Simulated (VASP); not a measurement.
# ScZn in VASP: notebook

The runs below take ScZn through single point, with PBEsol.

Program: VASP 6.6.1. These are calculated values, not measurements. Logs are shortened: lines on timing, memory, paths and dates and some standing lists are left out, and cuts for length are marked.

**1. The cell of the first run**

Symmetry: Pm-3m, No. 221, cubic system. The conventional cell has a = 3.305 Å, b = 3.305 Å, c = 3.305 Å, α = 90.00°, β = 90.00°, γ = 90.00°. Within 3.8 Å of Sc (site symmetry m-3m) lie 8 Zn at 2.86 Å and 6 Sc at 3.30 Å. Zn (site symmetry m-3m) has 8 Sc at 2.86 Å and 6 Zn at 3.30 Å within 3.8 Å.

**2. Single point, PBEsol (18.05 Å³/atom)**

INCAR

```
PREC = Accurate ; ENCUT = 520
EDIFF = 1E-6 ; ISMEAR = -1
SIGMA = 0.03 ; LREAL = F
LASPH = T ; NELM = 100
ALGO = Normal ; ISIF = 2
LWAVE = F ; LCHARG = F
GGA = PS ; NBANDS = 18
```

KPOINTS

```
Automatic mesh
0
Gamma
  10 10 10
```

POSCAR

```
ScZn
1.0
    3.3047241796      0.0000000000      0.0000000000
    0.0000000000      3.3047241796      0.0000000000
    0.0000000000      0.0000000000      3.3047241796
Sc Zn
1 1
Direct
    0.0000000000      0.0000000000      0.0000000000
    0.5000000000      0.5000000000      0.5000000000
```

Potentials or basis: VASP PAW PBE potentials, release 64 (Sc_sv, Zn).

Launch:

```console
cat potpaw_PBE.64/Sc_sv/POTCAR potpaw_PBE.64/Zn/POTCAR > POTCAR
mpirun -np 1 vasp_std > vasp.out
```

OUTCAR:

```text
PREC = Accurate
   ENCUT = 520
   EDIFF = 1E-6
   ISMEAR = -1
   LREAL = F
   LASPH = T
   NELM = 100
   ISIF = 2
   GGA = PS

 ion  position               nearest neighbor table
   1  0.000  0.000  0.000-   2 2.86   2 2.86   2 2.86   2 2.86   2 2.86   2 2.86   2 2.86   2 2.86

   2  0.500  0.500  0.500-   1 2.86   1 2.86   1 2.86   1 2.86   1 2.86   1 2.86   1 2.86   1 2.86

  LATTYP: Found a simple cubic cell.
 ALAT       =     3.3047241796

  Lattice vectors:

 A1 = (   3.3047241796,   0.0000000000,   0.0000000000)
 A2 = (   0.0000000000,   3.3047241796,   0.0000000000)
 A3 = (   0.0000000000,   0.0000000000,   3.3047241796)

Analysis of symmetry for initial positions (statically):
=====================================================================
 Subroutine PRICEL returns:
 Original cell was already a primitive cell.

 Routine SETGRP: Setting up the symmetry group for a
 simple cubic supercell.

 Subroutine GETGRP returns: Found 48 space group operations
 (whereof 48 operations were pure point group operations)
 out of a pool of 48 trial point group operations.

The static configuration has the point symmetry O_h .

Analysis of symmetry for dynamics (positions and initial velocities):
=====================================================================
 Subroutine PRICEL returns:
 Original cell was already a primitive cell.

 Routine SETGRP: Setting up the symmetry group for a
 simple cubic supercell.

 Subroutine GETGRP returns: Found 48 space group operations
 (whereof 48 operations were pure point group operations)
 out of a pool of 48 trial point group operations.

The dynamic configuration has the point symmetry O_h .

 Subroutine INISYM returns: Found 48 space group operations
 (whereof 48 operations are pure point group operations),
 and found     1 'primitive' translations

----------------------------------------------------------------------------------------

                                     Primitive cell

  volume of cell :      36.0916

  direct lattice vectors                    reciprocal lattice vectors
     3.304724180  0.000000000  0.000000000     0.302597114  0.000000000  0.000000000
     0.000000000  3.304724180  0.000000000     0.000000000  0.302597114  0.000000000
     0.000000000  0.000000000  3.304724180     0.000000000  0.000000000  0.302597114

  length of vectors
     3.304724180  3.304724180  3.304724180     0.302597114  0.302597114  0.302597114

  position of ions in fractional coordinates (direct lattice)
     0.000000000  0.000000000  0.000000000
     0.500000000  0.500000000  0.500000000

  ion indices of the primitive-cell ions
   primitive index   ion index
                 1           1
                 2           2

----------------------------------------------------------------------------------------

 KPOINTS: Automatic mesh

Automatic generation of k-mesh.
 Grid dimensions read from file:
 generate k-points for:   10   10   10

 Generating k-lattice:

  Cartesian coordinates                     Fractional coordinates (reciprocal lattice)
     0.030259711  0.000000000  0.000000000     0.100000000  0.000000000  0.000000000
     0.000000000  0.030259711  0.000000000     0.000000000  0.100000000  0.000000000
     0.000000000  0.000000000  0.030259711     0.000000000  0.000000000  0.100000000

  Length of vectors
     0.030259711  0.030259711  0.030259711

  Shift w.r.t. Gamma in fractional coordinates (k-lattice)
     0.000000000  0.000000000  0.000000000

 Subroutine IBZKPT returns following result:
 ===========================================

 Found     56 irreducible k-points:

 Following reciprocal coordinates:
            Coordinates               Weight
  0.000000  0.000000  0.000000      1.000000
  0.100000  0.000000  0.000000      6.000000
  0.200000  0.000000  0.000000      6.000000
  0.300000  0.000000  0.000000      6.000000
  0.400000  0.000000  0.000000      6.000000
  0.500000  0.000000  0.000000      3.000000
[... 16 lines left out ...]
  0.200000  0.100000  0.100000     24.000000
  0.300000  0.100000  0.100000     24.000000
 [... further k-points ...]
   k-points           NKPTS =     56   k-points in BZ     NKDIM =     56   number of bands    NBANDS=     18
   number of dos      NEDOS =    301   number of ions     NIONS =      2
   total plane-waves  NPLWV =  21952
   dimension x,y,z NGX =    28 NGY =   28 NGZ =   28
   dimension x,y,z NGXF=    56 NGYF=   56 NGZF=   56
   ions per type =               1   1
   NGX,Y,Z   is equivalent  to a cutoff of  14.09, 14.09, 14.09 a.u.
   NGXF,Y,Z  is equivalent  to a cutoff of  28.17, 28.17, 28.17 a.u.
 SYSTEM =  unknown system
   PREC   = accura    normal or accurate (medium, high low for compatibility)
   ISTART =      0    job   : 0-new  1-cont  2-samecut
   ICHARG =      2    charge: 1-file 2-atom 10-const
   ISPIN  =      1    spin polarized calculation?
   LNONCOLLINEAR =      F non collinear calculations
   LSORBIT =      F    spin-orbit coupling
   LASPH  =      T    aspherical Exc in radial PAW
   ENCUT  =  520.0 eV  38.22 Ry    6.18 a.u.   6.14  6.14  6.14*2*pi/ulx,y,z
   NELM   =    100;   NELMIN=  2; NELMDL= -5     # of ELM steps
   EDIFF  = 0.1E-05   stopping-criterion for ELM
   LREAL  =      F    real-space projection
   EDIFFG = 0.1E-04   stopping-criterion for IOM
   NSW    =      0    number of steps for IOM
   IBRION =     -1    ionic relax: 0-MD 1-quasi-New 2-CG
   NFREE  =      0    steps in history (QN), initial steepest desc. (CG)
   ISIF   =      2    stress and relaxation
   ISYM   =      2    0-nonsym 1-usesym 2-fastsym
   POTIM  = 0.5000    time-step for ionic-motion
   TEBEG  =    0.0;   TEEND  =   0.0 temperature during run
   PSTRESS=    0.0 pullay stress
   NELECT =      23.0000    total number of electrons
   NUPDOWN=      -1.0000    fix difference up-down
   EMIN   =  10.00;   EMAX   =-10.00  energy-range for DOS
   EFERMI =   0.00;   METHOD = LEGACY
   ISMEAR =    -1;   SIGMA  =   0.03  broadening in eV -4-tet -1-fermi 0-gaus
   EFERMI_NEDOS =   21; number of points for ismear=-14 and -15
   IALGO  =     38    algorithm
   IMIX   =      4    mixing-type and parameters
     AMIX     =   0.40;   BMIX     =  1.00
     AMIX_MAG =   1.60;   BMIX_MAG =  1.00
  volume/ion in A,a.u.               =      18.05       121.78
  Fermi-wavevector in a.u.,A,eV,Ry     =   1.408799  2.662243 27.003664  1.984713
  Thomas-Fermi vector in A             =   2.530920
   LORBIT       =      0    0 simple, 1 ext, 2 COOP (PROOUT), +10 PAW based schemes
   GGA     = PS    functional components
   LHFCALC =     F    Hartree Fock is set to
   AEXX    =    0.0000 exact exchange contribution
   IVDW    =     0    specifies the selected vdW correction
   LEPSILON=     F    determine dielectric tensor
   LRPA    =     F    only Hartree local field effects (RPA)
 non-spin polarized calculation
  energy-cutoff  :      520.00
  volume of cell :       36.09
 maximum number of plane-waves:       996
 NGX is ok and might be reduce to    28
   NGX = 13   NGY = 13   NGZ = 13

 number of electron      23.0000011 magnetization

 Free energy of the ion-electron system (eV)
  ---------------------------------------------------
  ext. energy  EPLUGINS =         0.00000000
  ---------------------------------------------------
  free energy    TOTEN  =        -8.96270215 eV

  energy without entropy =       -8.95658913  energy(sigma->0) =       -8.95964564

 E-fermi :   3.7770     XC(G=0): -11.1247

 val. band max:        3.7730591154   @ k =   0.5000   0.3000   0.1000
 cond. band min:       3.7884364414   @ k =   0.1000   0.0000   0.0000
 fundamental gap:      0.0153773260
 Fermi energy:         3.7769701709

 k-point     1 :       0.0000    0.0000    0.0000
  band No.  band energies     occupation
      1     -45.5820      2.00000
      2     -24.2146      2.00000
      3     -24.2146      2.00000
      4     -24.2146      2.00000
      5      -4.0105      2.00000
      6      -3.4411      2.00000
[... 10 lines left out ...]
     17       9.3594      0.00000
     18       9.3594      0.00000

 k-point     2 :       0.1000    0.0000    0.0000
  band No.  band energies     occupation
      1     -45.5802      2.00000
      2     -24.2350      2.00000
      3     -24.2130      2.00000
      4     -24.2130      2.00000
      5      -3.8572      2.00000
      6      -3.4317      2.00000
[... 10 lines left out ...]
     17       9.8022      0.00000
     18       9.8022      0.00000

 k-point     3 :       0.2000    0.0000    0.0000
  band No.  band energies     occupation
      1     -45.5756      2.00000
      2     -24.2881      2.00000
      3     -24.2086      2.00000
      4     -24.2086      2.00000
      5      -3.4826      2.00000
      6      -3.4068      2.00000
[... 10 lines left out ...]
     17      10.7968      0.00000
     18      10.7968      0.00000

 k-point     4 :       0.3000    0.0000    0.0000
  band No.  band energies     occupation
      1     -45.5699      2.00000
      2     -24.3529      2.00000
      3     -24.2031      2.00000
      4     -24.2031      2.00000
      5      -3.3760      2.00000
      6      -3.3413      2.00000
[... 10 lines left out ...]
     17      12.0407      0.00000
     18      12.0407      0.00000

 k-point     5 :       0.4000    0.0000    0.0000
  band No.  band energies     occupation
      1     -45.5652      2.00000
      2     -24.4047      2.00000
      3     -24.1986      2.00000
      4     -24.1986      2.00000
      5      -3.3510      2.00000
      6      -3.2821      2.00000
[... 10 lines left out ...]
     17      13.4222      0.00000
     18      13.4225      0.00000

 k-point     6 :       0.5000    0.0000    0.0000
  band No.  band energies     occupation
      1     -45.5634      2.00000
      2     -24.4244      2.00000
      3     -24.1970      2.00000
      4     -24.1970      2.00000
      5      -3.3414      2.00000
      6      -3.2612      2.00000
[... 10 lines left out ...]
     17      13.6685      0.00000
     18      14.4973      0.00000

 k-point     7 :       0.1000    0.1000    0.0000
  band No.  band energies     occupation
      1     -45.5785      2.00000
      2     -24.2346      2.00000
      3     -24.2318      2.00000
      4     -24.2113      2.00000
      5      -3.7098      2.00000
      6      -3.4129      2.00000
[... 10 lines left out ...]
     17       9.2220      0.00000
     18      10.1750      0.00000

 k-point     8 :       0.2000    0.1000    0.0000
  band No.  band energies     occupation
      1     -45.5739      2.00000
      2     -24.2860      2.00000
      3     -24.2283      2.00000
      4     -24.2068      2.00000
      5      -3.4207      2.00000
      6      -3.3750      2.00000
[... 10 lines left out ...]
     17      10.0235      0.00000
     18      11.0669      0.00000
[... 229 lines left out ...]
     17       9.4684      0.00000
     18      10.8641      0.00000

 k-point    20 :       0.5000    0.4000    0.0000
  band No.  band energies     occupation
      1     -45.5473      2.00000
      2     -24.3956      2.00000
      3     -24.3741      2.00000
      4     -24.1798      2.00000
      5      -3.4486      2.00000
      6      -3.3549      2.00000
[... 10 lines left out ...]
     17       9.5185      0.00000
     18      10.4162      0.00000

 k-point    21 :       0.5000    0.5000    0.0000
  band No.  band energies     occupation
      1     -45.5456      2.00000
      2     -24.3925      2.00000
      3     -24.3925      2.00000
      4     -24.1780      2.00000
      5      -3.4712      2.00000
      6      -3.3598      2.00000
[... 10 lines left out ...]
     17       9.3261      0.00000
     18      10.1648      0.00000

 k-point    22 :       0.1000    0.1000    0.1000
  band No.  band energies     occupation
      1     -45.5767      2.00000
      2     -24.2340      2.00000
      3     -24.2301      2.00000
      4     -24.2301      2.00000
      5      -3.5671      2.00000
      6      -3.3898      2.00000
[... 10 lines left out ...]
     17       9.4575      0.00000
     18       9.5246      0.00000

 k-point    23 :       0.2000    0.1000    0.1000
  band No.  band energies     occupation
      1     -45.5721      2.00000
      2     -24.2839      2.00000
      3     -24.2276      2.00000
      4     -24.2255      2.00000
      5      -3.3691      2.00000
      6      -3.3575      2.00000
[... 10 lines left out ...]
     17      10.1713      0.00000
     18      10.3592      0.00000

 k-point    24 :       0.3000    0.1000    0.1000
  band No.  band energies     occupation
      1     -45.5664      2.00000
      2     -24.3478      2.00000
      3     -24.2215      2.00000
      4     -24.2198      2.00000
      5      -3.3432      2.00000
      6      -3.2925      2.00000
[... 10 lines left out ...]
     17      11.0045      0.00000
     18      11.3770      0.00000

 [... further k-points ...]

------------------------ aborting loop because EDIFF is reached ----------------------------------------

  FORCE on cell =-STRESS in cart. coord.  units (eV):
  Direction    XX          YY          ZZ          XY          YZ          ZX
  --------------------------------------------------------------------------------------
  -------------------------------------------------------------------------------------
  Total       -0.0094975     -0.0094975     -0.0094975      0.0000000      0.0000000     -0.0000000
  in kB       -0.4216119     -0.4216119     -0.4216119      0.0000000      0.0000000     -0.0000000
  external PRESSURE =      -0.4216119 kB  Pullay stress =       0.0000000 kB

 VOLUME and BASIS-vectors are now :
 -----------------------------------------------------------------------------
  energy-cutoff  :      520.00
  volume of cell :       36.09
      direct lattice vectors                 reciprocal lattice vectors
     3.304724180  0.000000000  0.000000000     0.302597114  0.000000000  0.000000000
     0.000000000  3.304724180  0.000000000     0.000000000  0.302597114  0.000000000
     0.000000000  0.000000000  3.304724180     0.000000000  0.000000000  0.302597114

 POSITION                                       TOTAL-FORCE (eV/Angst)
 -----------------------------------------------------------------------------------
      0.00000      0.00000      0.00000         0.000000      0.000000      0.000000
      1.65236      1.65236      1.65236         0.000000      0.000000      0.000000
 -----------------------------------------------------------------------------------
    total drift:                                0.000000      0.000000      0.000000

  FREE ENERGIE OF THE ION-ELECTRON SYSTEM (eV)
  ---------------------------------------------------
  free  energy   TOTEN  =        -8.9627021505 eV

  energy  without entropy=       -8.9565891337  energy(sigma->0) =       -8.95964564
```

Run time: 41 s. Hardware: 1 thread of Intel Xeon Platinum 8259CL at 2.50GHz (Skylake/Cascade Lake), shared host; peak memory 0.18 GiB.

What came out:

* Free energy: -8.9627 eV
* Pressure: 0.0 GPa
* Band gap on the k mesh: zero (an odd number of electrons rules out a gap without spin polarisation)

Caveat: the PAW data sets were made with another functional, which shifts forces and pressure a little.

(Continued in part 2 of 2.)
